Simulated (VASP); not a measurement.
# Cu3Pt (P1) in VASP: single point with LDA

Aim: the single point of Cu3Pt with LDA.

Everything below comes from runs of VASP 6.6.1. Logs are shortened: lines on timing, memory, paths and dates and some standing lists are left out, and cuts for length are marked.

### 1 The cell of the first run

The typed cell holds 4 atoms: a = 3.710 Å, b = 3.710 Å, c = 3.710 Å, α = 90.00°, β = 90.00°, γ = 90.00°.

### 2 Single point, LDA

Input file INCAR:

```
SYSTEM = Cu3Pt
ALGO     = Normal         ! electronic algorithm
EDIFF    = 1E-6           ! SCF threshold, eV
ENCUT    = 600            ! plane-wave cutoff, eV
GGA_COMPAT= .FALSE.      
ISIF     = 2              ! what is computed and relaxed
ISMEAR   = 1              ! smearing method
LASPH    = .TRUE.         ! aspherical terms in the spheres
LCHARG   = .FALSE.        ! write CHGCAR
LREAL    = .FALSE.        ! projectors in reciprocal space
LWAVE    = .FALSE.        ! write WAVECAR
NBANDS   = 30             ! bands
NELM     = 120            ! most SCF steps
PREC     = Accurate       ! precision mode
SIGMA    = 0.1            ! smearing width, eV
```

Input file KPOINTS:

```
k-points
0
G
  3 3 3
  0 0 0
```

Input file POSCAR:

```
Cu3Pt
1.0
    3.7100000000      0.0000000000      0.0000000000
    0.0000000000      3.7100000000      0.0000000000
    0.0000000000      0.0000000000      3.7100000000
Cu Pt
3 1
Direct
    0.0094887227      0.4946155040      0.4860708206
    0.4922645958      0.0093790993      0.5009688540
    0.4955514967      0.4996503827      0.0010641369
    0.0008779211     -0.0011873042      0.0038750251
```

Potentials or basis: VASP PAW LDA potentials, release 64 (Cu, Pt).

Started as:

```sh
$ cat potpaw_LDA.64/Cu/POTCAR potpaw_LDA.64/Pt/POTCAR > POTCAR
$ mpirun -np 1 vasp_std > vasp.out
```

OUTCAR:

```text
SYSTEM = Cu3Pt
   EDIFF = 1E-6
   ENCUT = 600
   ISIF = 2
   ISMEAR = 1
   LASPH = .TRUE.
   LREAL = .FALSE.
   NELM = 120
   PREC = Accurate

 ion  position               nearest neighbor table
   1  0.009  0.495  0.486-   2 2.54   3 2.55   4 2.57   4 2.59   2 2.62   3 2.62   3 2.63   2 2.63
                             4 2.66   4 2.68   3 2.70   2 2.71
   2  0.492  0.009  0.501-   1 2.54   4 2.59   3 2.60   3 2.60   4 2.61   1 2.62   1 2.63   4 2.64
                             3 2.65   3 2.65   4 2.65   1 2.71
   3  0.496  0.500  0.001-   1 2.55   2 2.60   2 2.60   4 2.61   4 2.61   1 2.62   1 2.63   4 2.64
                             4 2.64   2 2.65   2 2.65   1 2.70
   4  0.001  0.999  0.004-   1 2.57   1 2.59   2 2.59   3 2.61   2 2.61   3 2.61   3 2.64   2 2.64
                             3 2.64   2 2.65   1 2.66   1 2.68

  LATTYP: Found a simple cubic cell.
 ALAT       =     3.7100000000

  Lattice vectors:

 A1 = (   3.7100000000,   0.0000000000,   0.0000000000)
 A2 = (   0.0000000000,   3.7100000000,   0.0000000000)
 A3 = (   0.0000000000,   0.0000000000,   3.7100000000)

Analysis of symmetry for initial positions (statically):
=====================================================================
 Subroutine PRICEL returns:
 Original cell was already a primitive cell.

 Routine SETGRP: Setting up the symmetry group for a
 simple cubic supercell.

 Subroutine GETGRP returns: Found  1 space group operations
 (whereof  1 operations were pure point group operations)
 out of a pool of 48 trial point group operations.

The static configuration has the point symmetry C_1 .

Analysis of symmetry for dynamics (positions and initial velocities):
=====================================================================
 Subroutine PRICEL returns:
 Original cell was already a primitive cell.

 Routine SETGRP: Setting up the symmetry group for a
 simple cubic supercell.

 Subroutine GETGRP returns: Found  1 space group operations
 (whereof  1 operations were pure point group operations)
 out of a pool of 48 trial point group operations.

The dynamic configuration has the point symmetry C_1 .

 Subroutine INISYM returns: Found  1 space group operations
 (whereof  1 operations are pure point group operations),
 and found     1 'primitive' translations

----------------------------------------------------------------------------------------

                                     Primitive cell

  volume of cell :      51.0648

  direct lattice vectors                    reciprocal lattice vectors
     3.710000000  0.000000000  0.000000000     0.269541779  0.000000000  0.000000000
     0.000000000  3.710000000  0.000000000     0.000000000  0.269541779  0.000000000
     0.000000000  0.000000000  3.710000000     0.000000000  0.000000000  0.269541779

  length of vectors
     3.710000000  3.710000000  3.710000000     0.269541779  0.269541779  0.269541779

  position of ions in fractional coordinates (direct lattice)
     0.009488723  0.494615504  0.486070821
     0.492264596  0.009379099  0.500968854
     0.495551497  0.499650383  0.001064137
     0.000877921  0.998812696  0.003875025

  ion indices of the primitive-cell ions
   primitive index   ion index
                 1           1
                 2           2
                 3           3
                 4           4

----------------------------------------------------------------------------------------

 KPOINTS: k-points

Automatic generation of k-mesh.
 Grid dimensions read from file:
 generate k-points for:    3    3    3

 Generating k-lattice:

  Cartesian coordinates                     Fractional coordinates (reciprocal lattice)
     0.089847260  0.000000000  0.000000000     0.333333333  0.000000000  0.000000000
     0.000000000  0.089847260  0.000000000     0.000000000  0.333333333  0.000000000
     0.000000000  0.000000000  0.089847260     0.000000000  0.000000000  0.333333333

  Length of vectors
     0.089847260  0.089847260  0.089847260

  Shift w.r.t. Gamma in fractional coordinates (k-lattice)
     0.000000000  0.000000000  0.000000000

 Subroutine IBZKPT returns following result:
 ===========================================

 Found     14 irreducible k-points:

 Following reciprocal coordinates:
            Coordinates               Weight
  0.000000  0.000000  0.000000      1.000000
  0.333333  0.000000  0.000000      2.000000
  0.000000  0.333333  0.000000      2.000000
  0.000000  0.000000  0.333333      2.000000
  0.333333  0.333333  0.000000      2.000000
  0.000000  0.333333  0.333333      2.000000
  0.333333  0.000000  0.333333      2.000000
 -0.333333  0.333333  0.000000      2.000000
 -0.333333  0.000000  0.333333      2.000000
  0.000000 -0.333333  0.333333      2.000000
  0.333333  0.333333  0.333333      2.000000
 -0.333333  0.333333  0.333333      2.000000
 -0.333333 -0.333333  0.333333      2.000000
  0.333333 -0.333333  0.333333      2.000000
   k-points           NKPTS =     14   k-points in BZ     NKDIM =     14   number of bands    NBANDS=     30
   number of dos      NEDOS =    301   number of ions     NIONS =      4
   total plane-waves  NPLWV =  27000
   dimension x,y,z NGX =    30 NGY =   30 NGZ =   30
   dimension x,y,z NGXF=    60 NGYF=   60 NGZF=   60
   ions per type =               3   1
   NGX,Y,Z   is equivalent  to a cutoff of  13.44, 13.44, 13.44 a.u.
   NGXF,Y,Z  is equivalent  to a cutoff of  26.89, 26.89, 26.89 a.u.
 SYSTEM =  Cu3Pt
   PREC   = accura    normal or accurate (medium, high low for compatibility)
   ISTART =      0    job   : 0-new  1-cont  2-samecut
   ICHARG =      2    charge: 1-file 2-atom 10-const
   ISPIN  =      1    spin polarized calculation?
   LNONCOLLINEAR =      F non collinear calculations
   LSORBIT =      F    spin-orbit coupling
   LASPH  =      T    aspherical Exc in radial PAW
   ENCUT  =  600.0 eV  44.10 Ry    6.64 a.u.   7.41  7.41  7.41*2*pi/ulx,y,z
   NELM   =    120;   NELMIN=  2; NELMDL= -5     # of ELM steps
   EDIFF  = 0.1E-05   stopping-criterion for ELM
   LREAL  =      F    real-space projection
   EDIFFG = 0.1E-04   stopping-criterion for IOM
   NSW    =      0    number of steps for IOM
   IBRION =     -1    ionic relax: 0-MD 1-quasi-New 2-CG
   NFREE  =      0    steps in history (QN), initial steepest desc. (CG)
   ISIF   =      2    stress and relaxation
   ISYM   =      2    0-nonsym 1-usesym 2-fastsym
   POTIM  = 0.5000    time-step for ionic-motion
   TEBEG  =    0.0;   TEEND  =   0.0 temperature during run
   PSTRESS=    0.0 pullay stress
   NELECT =      43.0000    total number of electrons
   NUPDOWN=      -1.0000    fix difference up-down
   EMIN   =  10.00;   EMAX   =-10.00  energy-range for DOS
   EFERMI =   0.00;   METHOD = LEGACY
   ISMEAR =     1;   SIGMA  =   0.10  broadening in eV -4-tet -1-fermi 0-gaus
   EFERMI_NEDOS =   21; number of points for ismear=-14 and -15
   IALGO  =     38    algorithm
   IMIX   =      4    mixing-type and parameters
     AMIX     =   0.40;   BMIX     =  1.00
     AMIX_MAG =   1.60;   BMIX_MAG =  1.00
  volume/ion in A,a.u.               =      12.77        86.15
  Fermi-wavevector in a.u.,A,eV,Ry     =   1.545932  2.921388 32.516645  2.389906
  Thomas-Fermi vector in A             =   2.651240
   LORBIT       =      0    0 simple, 1 ext, 2 COOP (PROOUT), +10 PAW based schemes
   GGA     = CA    functional components
   LHFCALC =     F    Hartree Fock is set to
   AEXX    =    0.0000 exact exchange contribution
   IVDW    =     0    specifies the selected vdW correction
   LEPSILON=     F    determine dielectric tensor
   LRPA    =     F    only Hartree local field effects (RPA)
 non-spin polarized calculation
 Methfessel and Paxton  Order N= 1 SIGMA  =   0.10
  energy-cutoff  :      600.00
  volume of cell :       51.06
 maximum number of plane-waves:      1743
 NGX is ok and might be reduce to    30
   NGX = 15   NGY = 15   NGZ = 15

 number of electron      43.0000002 magnetization

 Free energy of the ion-electron system (eV)
  ---------------------------------------------------
  ext. energy  EPLUGINS =         0.00000000
  ---------------------------------------------------
  free energy    TOTEN  =       -21.95720741 eV

  energy without entropy =      -21.94549775  energy(sigma->0) =      -21.95330419

 E-fermi :   8.3634     XC(G=0): -13.1979

 val. band max:        8.3497324978   @ k =   0.0000   0.3333   0.3333
 cond. band min:       9.3017019722   @ k =   0.0000   0.3333   0.3333
 fundamental gap:      0.9519694743
 Fermi energy:         8.3633883360

 k-point     1 :       0.0000    0.0000    0.0000
  band No.  band energies     occupation
      1      -1.2123      2.00000
      2       2.5479      2.00000
      3       2.5527      2.00000
      4       3.3851      2.00000
      5       3.3966      2.00000
      6       3.3987      2.00000
[... 22 lines left out ...]
     29      19.5848      0.00000
     30      19.5961      0.00000

 k-point     2 :       0.3333    0.0000    0.0000
  band No.  band energies     occupation
      1       0.0988      2.00000
      2       2.6863      2.00000
      3       3.0817      2.00000
      4       3.7274      2.00000
      5       3.8589      2.00000
      6       3.8707      2.00000
[... 22 lines left out ...]
     29      18.2476      0.00000
     30      19.2166      0.00000

 k-point     3 :       0.0000    0.3333    0.0000
  band No.  band energies     occupation
      1       0.1003      2.00000
      2       2.6855      2.00000
      3       3.0878      2.00000
      4       3.7320      2.00000
      5       3.8567      2.00000
      6       3.8667      2.00000
[... 22 lines left out ...]
     29      18.2490      0.00000
     30      19.2245      0.00000

 k-point     4 :       0.0000    0.0000    0.3333
  band No.  band energies     occupation
      1       0.0986      2.00000
      2       2.6855      2.00000
      3       3.0841      2.00000
      4       3.7255      2.00000
      5       3.8618      2.00000
      6       3.8699      2.00000
[... 22 lines left out ...]
     29      18.2482      0.00000
     30      19.2248      0.00000

 k-point     5 :       0.3333    0.3333    0.0000
  band No.  band energies     occupation
      1       1.2726      2.00000
      2       3.0867      2.00000
      3       3.6083      2.00000
      4       3.9545      2.00000
      5       3.9902      2.00000
      6       4.1295      2.00000
[... 22 lines left out ...]
     29      19.6852      0.00000
     30      20.1754      0.00000
[... 196 lines left out ...]
     29      23.1238      0.00000
     30      23.1249      0.00000

 k-point    12 :      -0.3333    0.3333    0.3333
  band No.  band energies     occupation
      1       1.9613      2.00000
      2       2.9451      2.00000
      3       2.9527      2.00000
      4       3.5366      2.00000
      5       4.5711      2.00000
      6       4.5785      2.00000
[... 22 lines left out ...]
     29      23.1284      0.00000
     30      23.1453      0.00000

 k-point    13 :      -0.3333   -0.3333    0.3333
  band No.  band energies     occupation
      1       1.9609      2.00000
      2       2.9426      2.00000
      3       2.9545      2.00000
      4       3.5351      2.00000
      5       4.5618      2.00000
      6       4.5817      2.00000
[... 22 lines left out ...]
     29      23.1229      0.00000
     30      23.1322      0.00000

 k-point    14 :       0.3333   -0.3333    0.3333
  band No.  band energies     occupation
      1       1.9613      2.00000
      2       2.9438      2.00000
      3       2.9566      2.00000
      4       3.5336      2.00000
      5       4.5594      2.00000
      6       4.5861      2.00000
[... 22 lines left out ...]
     29      23.1237      0.00000
     30      23.1333      0.00000

------------------------ aborting loop because EDIFF is reached ----------------------------------------

  FORCE on cell =-STRESS in cart. coord.  units (eV):
  Direction    XX          YY          ZZ          XY          YZ          ZX
  --------------------------------------------------------------------------------------
  -------------------------------------------------------------------------------------
  Total       -3.4872538     -3.4378415     -3.4733943     -0.0409151      0.0417410     -0.0199915
  in kB     -109.4138787   -107.8635471   -108.9790322     -1.2837256      1.3096385     -0.6272403
  external PRESSURE =    -108.7521527 kB  Pullay stress =       0.0000000 kB

 VOLUME and BASIS-vectors are now :
 -----------------------------------------------------------------------------
  energy-cutoff  :      600.00
  volume of cell :       51.06
      direct lattice vectors                 reciprocal lattice vectors
     3.710000000  0.000000000  0.000000000     0.269541779  0.000000000  0.000000000
     0.000000000  3.710000000  0.000000000     0.000000000  0.269541779  0.000000000
     0.000000000  0.000000000  3.710000000     0.000000000  0.000000000  0.269541779

 POSITION                                       TOTAL-FORCE (eV/Angst)
 -----------------------------------------------------------------------------------
      0.03520      1.83502      1.80332        -0.237799      0.187495      0.422951
      1.82630      0.03480      1.85859         0.287174     -0.185063      0.078346
      1.83850      1.85370      0.00395         0.211917      0.065310     -0.116946
      0.00326      3.70560      0.01438        -0.261292     -0.067743     -0.384352
 -----------------------------------------------------------------------------------
    total drift:                                0.001347      0.001119     -0.001269

  FREE ENERGIE OF THE ION-ELECTRON SYSTEM (eV)
  ---------------------------------------------------
  free  energy   TOTEN  =       -21.9572074065 eV

  energy  without entropy=      -21.9454977547  energy(sigma->0) =      -21.95330419
```

Run time: 21 s. Hardware: 1 thread of Intel Xeon 8481C, shared host; peak memory 0.16 GiB.

What came out:

```
Free energy            : -21.9572 eV
Pressure               : -10.9 GPa
Largest force          : 0.520 eV/Å
Band gap on the k mesh : zero (an odd number of electrons rules out a gap without spin polarisation)
```

Forces on the atoms (eV/Å):
```
Cu  -0.238  0.187  0.423
Cu   0.287 -0.185  0.078
Cu   0.212  0.065 -0.117
Pt  -0.261 -0.068 -0.384
```

Levels at points of the mesh, in eV from the Fermi level:
```
           k point  band 20  band 21  band 22  band 23  band 24  band 25
(0.00, 0.00, 0.00)    -0.53    -0.53     1.51     1.52     1.52     6.75
```

Caveat: the k points lie up to 0.56 Å⁻¹ apart, too coarse for converged energies and pressures of a metal; spin-orbit coupling is left out, which moves the levels of the heavy elements.

The gap in the log of VASP goes by the Fermi energy; the results here count the filled bands.